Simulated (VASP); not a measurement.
## NbC (Niobocarbide): energy above the fitted minimum against volume, fitted and tested on a withheld row

System: NbC (Niobocarbide), 1 Nb and 1 C in the cell, space group Fm-3m. From the study “NbC (Niobocarbide) with PBE + D3(BJ): from relaxation to properties”.

Method: Birch-Murnaghan fit, PBE with D3(BJ); plane waves and PAW (VASP 6.6.1). Spin-orbit coupling is left out; it would split some degenerate bands. The k-sampling is coarse for a metal, so the Fermi level, pressures and the shape of the cell carry errors. With an odd electron count and no spin the cell is a metal by construction. Modes at Γ alone can't show that the crystal is stable at other wave vectors. No search among competing phases was made, and a listed structure need not be the one stable at ambient conditions. All values are for a static lattice at zero temperature.

Results; the value marked ? is withheld:

```csv
volume (Å³/atom),energy above the fitted minimum (eV/atom)
10.337,0.04398
10.557,0.01893
10.777,?
10.997,0.00000
11.217,0.00409
11.437,0.01603
11.657,0.03504
```

**Question.** Fit the rows given and predict the energy above the fitted minimum at volume = 10.777 Å³/atom.

**Law.** Energy against volume follows the Birch–Murnaghan form, which is a polynomial in the Eulerian strain: third order, a cubic in t = (V/10.997)^(−2/3) − 1. In symbols, E = c0 + c1 t + c2 t² + c3 t³, with energy above the fitted minimum in eV/atom.

**Fit.** Least squares on 6 rows gives c0 = 1.8258e-6, c1 = 0.0087613, c2 = 24.4592 and c3 = 2.76207.

```csv
volume (Å³/atom),t,computed,fit,computed − fit
10.337,0.042125,0.04398,0.043981,-0.000001
10.557,0.027596,0.01893,0.018928,0.000002
10.997,0,0.00000,0.000002,-0.000002
11.217,-0.013119,0.00409,0.004090,0.000000
11.437,-0.025815,0.01603,0.016028,0.000002
11.657,-0.038111,0.03504,0.035041,-0.000001
```

The slope vanishes at t = -1.79e-4, so the minimum lies at V = 10.997 × (1 + t)^(−3/2) = 11 Å³/atom. There B = V d²E/dV² = (4/9)(1 + t)² (d²E/dt²) / V = 317 GPa.

**Prediction.** At volume = 10.777 Å³/atom, t = 0.013563, so the law predicts 0.004627 eV/atom. The computed value is 0.00462 eV/atom, within one unit of its last digit of the prediction. The row lies between fitted rows, so this is an interpolation. The miss is of the size of the rounding of the printed values.

Wall times in the study that this comes from, which may hold more runs than are used here (VASP, PBE+D3(BJ), NbC, 2 atoms, cutoff 520 eV), all on 2 MPI ranks of Intel Xeon Platinum 8488C (Sapphire Rapids), shared host:

| run | k-mesh | runs | wall time |
| --- | --- | --- | --- |
| cell relaxation | 7×7×7 | 2 | 5.6 to 14 s each |
| SCF | 7×7×7 | 8 | 5.4 to 7.8 s each |
| SCF and bands | 7×7×7 | 1 | 18 s |
| SCF and DOS | 11×11×11 | 1 | 11 s |
| finite displacements | 15×15×15 | 1 | 2.3 min |

[Lines on the potential files, build, host, timing and source positions are cut from VASP's logs without a mark.]

[Logs are printed without paths, hosts, clocks, repeated set-up lines and the standing remarks that a program may print on its own settings, such as how far it seeks lower states.]

[Hosts, paths, dates, database ids (printed as entryN), source tags and the programs' standing remarks are cut or masked in the printed files.]

[A measured line is paired with the nearest computed mode of its activity, which favours agreement.]

[In band tables of VASP the shares of atoms and orbitals are scaled to a sum of 1 inside the atoms' spheres.]
